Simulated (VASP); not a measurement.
# LiPb (R-3m) in VASP: settings compared, part 2 of 2

VASP 6.6.1. Earlier steps stand in the parts before.

**5. Relaxation of cell and atoms, PBEsol+D3(BJ)**

This run uses another cell than the first one, of 22.21 Å³/atom.

Input file INCAR:

```
SYSTEM = LiPb
ALGO     = Normal         ! electronic algorithm
EDIFF    = 1E-7           ! SCF threshold, eV
EDIFFG   = -0.05          ! ionic threshold
ENCUT    = 600            ! plane-wave cutoff, eV
GGA      = PS             ! functional
IBRION   = 2              ! ionic algorithm
ISIF     = 3              ! what is computed and relaxed
ISMEAR   = -1             ! smearing method
IVDW     = 12             ! dispersion correction
LASPH    = .TRUE.         ! aspherical terms in the spheres
LCHARG   = .FALSE.        ! write CHGCAR
LREAL    = .FALSE.        ! projectors in reciprocal space
LWAVE    = .FALSE.        ! write WAVECAR
NELM     = 60             ! most SCF steps
NSW      = 80             ! ionic steps
PREC     = Accurate       ! precision mode
SIGMA    = 0.1            ! smearing width, eV
```

Input file KPOINTS:

```
k-points
0
G
  9 9 9
  0 0 0
```

Input file POSCAR:

```
LiPb
1.0
    2.4935000000      1.4396200000      2.0626700000
   -2.4935000000      1.4396200000      2.0626700000
    0.0000000000     -2.8792500000      2.0626700000
Li Pb
1 1
Direct
    0.5000000000      0.5000000000      0.5000000000
    0.0000000000      0.0000000000      0.0000000000
```

On the command line:

```sh
cat potpaw_PBE.64/Li_sv/POTCAR potpaw_PBE.64/Pb_d/POTCAR > POTCAR
mpirun -np 1 vasp_std > vasp.out
```

It took 74 s on 1 thread of AMD EPYC 7R13, shared host; peak memory 0.19 GiB.

The run converged. Its results:

| Quantity | Value |
| --- | --- |
| Free energy | -7.2487 eV |
| Relaxed volume | 20.18 Å³/atom |
| Relaxed cell | a = 3.430 Å, b = 3.430 Å, c = 3.430 Å, α = 89.64°, β = 89.64°, γ = 89.64° |
| Space group after relaxing (to 0.1 Å) | Pm-3m (No. 221) |
| Energy gained by relaxing | 23.7 meV/atom |
| Ionic steps | 3 |
| Pressure after relaxing | -0.1 GPa |
| Band gap on the k mesh | zero (an odd number of electrons rules out a gap without spin polarisation) |
| Dispersion energy per atom | -0.355 eV |

Stress tensor (GPa, compression positive):
```
 0.04  0.00  0.00
 0.00  0.04  0.00
 0.00  0.00 -0.31
```

Step by step:
```tsv
step	energy change (eV)	largest force (eV/Å)	pressure (GPa)	volume (Å³)
1	0.0000	0.0000	-3.34	44.43
2	-0.0426	0.0000	-1.19	41.52
3	-0.0474	0.0000	-0.08	40.35
```

Final structure:
```xyz
2
Lattice="2.4178 1.3959 1.9927 -2.4178 1.3959 1.9927 0.0000 -2.7918 1.9927" Properties=species:S:1:pos:R:3 pbc="T T T"
Li    0.0000    0.0000    2.9891
Pb    0.0000    0.0000    0.0000
```

Levels at points of the mesh, in eV from the Fermi level:
```csv
k point,band 7,band 8,band 9,band 10,band 11,band 12
"(0.00, 0.00, 0.00)",-11.09,2.28,2.28,2.35,6.26,6.65
```

Caveat: the cutoff is under 1.25 times the usual one of these potentials, so pressure, stress and relaxed cells hold a basis-set (Pulay) error; the PAW data sets were made with another functional, which shifts forces and pressure a little; spin-orbit coupling is left out, which moves the levels of the heavy elements.

**6. Relaxation of cell and atoms, LDA**

This run uses another cell than the first one, of 22.21 Å³/atom.

Input file INCAR:

```
  PREC = Accurate
  ENCUT = 600
  EDIFF = 1E-6
  ISMEAR = -1
  SIGMA = 0.1
  LREAL = False
  LASPH = True
  NELM = 60
  ALGO = Normal
  ISIF = 3
  LWAVE = False
  LCHARG = False
  GGA = CA
  IBRION = 2
  NSW = 80
  EDIFFG = -0.05
```

Input file KPOINTS:

```
Automatic mesh
0
Gamma
  9 9 9
```

POSCAR is that of step 5.

Potentials or basis: VASP PAW LDA potentials, release 64 (Li_sv, Pb_d).

On the command line:

```sh
cat potpaw_LDA.64/Li_sv/POTCAR potpaw_LDA.64/Pb_d/POTCAR > POTCAR
mpirun -np 1 vasp_std > vasp.out
```

It took 62 s on 1 thread of AMD EPYC 7R13, shared host; peak memory 0.16 GiB.

It converged, with:

```yaml
Free_energy: -6.9699 eV
Relaxed_volume: 20.75 Å³/atom
Relaxed_cell: a = 3.462 Å, b = 3.462 Å, c = 3.462 Å, α = 89.63°, β = 89.63°, γ = 89.63°
Space_group_after_relaxing_to_0.1_Å: Pm-3m (No. 221)
Energy_gained_by_relaxing: 12.3 meV/atom
Ionic_steps: 3
Pressure_after_relaxing: -0.1 GPa
Band_gap_on_the_k_mesh: zero (an odd number of electrons rules out a gap without spin polarisation)
```

Stress tensor (GPa, compression positive):
```
 0.02  0.00  0.00
 0.00  0.02  0.00
 0.00  0.00 -0.29
```

Step by step:
```
step  energy change (eV)  largest force (eV/Å)  pressure (GPa)  volume (Å³)
   1              0.0000                0.0000           -2.37        44.43
   2             -0.0219                0.0000           -0.87        42.35
   3             -0.0245                0.0000           -0.08        41.49
```

Final structure:
```
Li Pb
1.0
     2.43998    1.40872    2.01182
    -2.43998    1.40872    2.01182
     0.00000   -2.81745    2.01182
Li Pb
1 1
Cartesian
  0.0000 0.0000 3.0177
  0.0000 0.0000 0.0000
```

Levels at points of the mesh, in eV from the Fermi level:
```tsv
k point	band 6	band 7	band 8	band 9	band 10	band 11	band 12
(0.00, 0.00, 0.00)	-16.69	-10.92	2.21	2.21	2.29	6.04	6.66
```

Caveat: the cutoff is under 1.25 times the usual one of these potentials, so pressure, stress and relaxed cells hold a basis-set (Pulay) error; spin-orbit coupling is left out, which moves the levels of the heavy elements. LDA usually gives volumes a few per cent too small.

**7. Relaxation of cell and atoms, PBEsol**

This run uses another cell than the first one, of 22.21 Å³/atom.

Input file INCAR:

```
SYSTEM = LiPb
  ALGO = Normal
  EDIFF = 1E-7
  EDIFFG = -0.05
  ENCUT = 600
  GGA = PS
  IBRION = 2
  ISIF = 3
  ISMEAR = -1
  LASPH = .TRUE.
  LCHARG = .FALSE.
  LREAL = .FALSE.
  LWAVE = .FALSE.
  NELM = 100
  NSW = 80
  PREC = Accurate
  SIGMA = 0.1
```

Input file KPOINTS:

```
k-points
0
G
  9 9 9
  0 0 0
```

POSCAR is that of step 6.

Potentials or basis: VASP PAW PBE potentials, release 64 (Li_sv, Pb_d).

On the command line:

```sh
cat potpaw_PBE.64/Li_sv/POTCAR potpaw_PBE.64/Pb_d/POTCAR > POTCAR
mpirun -np 1 vasp_std > vasp.out
```

Wall time 67 s (1 thread of AMD EPYC 7R13, shared host); peak memory 0.18 GiB.

It converged, with:

```
Free energy                           : -6.5629 eV
Relaxed volume                        : 21.59 Å³/atom
Relaxed cell                          : a = 3.508 Å, b = 3.508 Å, c = 3.508 Å, α = 89.65°, β = 89.65°, γ = 89.65°
Space group after relaxing (to 0.1 Å) : Pm-3m (No. 221)
Energy gained by relaxing             : 1.9 meV/atom
Ionic steps                           : 3
Pressure after relaxing               : 0.0 GPa
Band gap on the k mesh                : zero (an odd number of electrons rules out a gap without spin polarisation)
```

Stress tensor (GPa, compression positive):
```
 0.12  0.00  0.00
 0.00  0.12  0.00
 0.00  0.00 -0.16
```

Step by step:
```tsv
step	energy change (eV)	largest force (eV/Å)	pressure (GPa)	volume (Å³)
1	0.0000	0.0000	-0.94	44.43
2	-0.0034	0.0000	-0.32	43.60
3	-0.0039	0.0000	0.02	43.17
```

Final structure:
```xyz
2
Lattice="2.4729 1.4278 2.0379 -2.4729 1.4278 2.0379 0.0000 -2.8555 2.0379" Properties=species:S:1:pos:R:3 pbc="T T T"
Li    0.0000    0.0000    3.0568
Pb    0.0000    0.0000    0.0000
```

Levels at points of the mesh, in eV from the Fermi level:
```tsv
k point	band 5	band 6	band 7	band 8	band 9	band 10	band 11	band 12
(0.00, 0.00, 0.00)	-16.64	-16.63	-10.70	2.23	2.23	2.30	5.64	6.47
```

Caveat: the cutoff is under 1.25 times the usual one of these potentials, so pressure, stress and relaxed cells hold a basis-set (Pulay) error; the PAW data sets were made with another functional, which shifts forces and pressure a little; spin-orbit coupling is left out, which moves the levels of the heavy elements.

**8. Summary**

```tsv
task	level	potentials or basis	cell	cutoff (eV)	gap on the mesh (eV)	pressure (GPa)	relaxed volume (Å³/atom)
single point	PBEsol+D3(BJ)	VASP PAW PBE potentials, release 64 (Li_sv, Pb_d)	a = 3.430 Å, 2 atoms	520	none	-	-
single point	LDA	VASP PAW LDA potentials, release 64 (Li_sv, Pb_d)	a = 3.459 Å, 2 atoms	520	none	-	-
single point	PBEsol	VASP PAW PBE potentials, release 64 (Li_sv, Pb_d)	a = 3.511 Å, 2 atoms	520	none	-	-
relaxation of cell and atoms	PBEsol+D3(BJ)	VASP PAW PBE potentials, release 64 (Li_sv, Pb_d)	relaxed from a = 3.542 Å, angles 89.5°, 2 atoms	600	none	-0.1	20.18
relaxation of cell and atoms	LDA	VASP PAW LDA potentials, release 64 (Li_sv, Pb_d)	relaxed from a = 3.542 Å, angles 89.5°, 2 atoms	600	none	-0.1	20.75
relaxation of cell and atoms	PBEsol	VASP PAW PBE potentials, release 64 (Li_sv, Pb_d)	relaxed from a = 3.542 Å, angles 89.5°, 2 atoms	600	none	0.0	21.59
```

Alike in all rows: no spin polarisation; k mesh 9 × 9 × 9; smearing fermi-dirac 0.1 eV.

Caveats: the cutoff is under 1.25 times the usual one of these potentials, so pressure, stress and relaxed cells hold a basis-set (Pulay) error; spin-orbit coupling is left out, which moves the levels of the heavy elements; the PAW data sets were made with another functional, which shifts forces and pressure a little (at least some runs).

Total energies depend on the potentials used, so only differences within one code and one set of settings carry meaning.
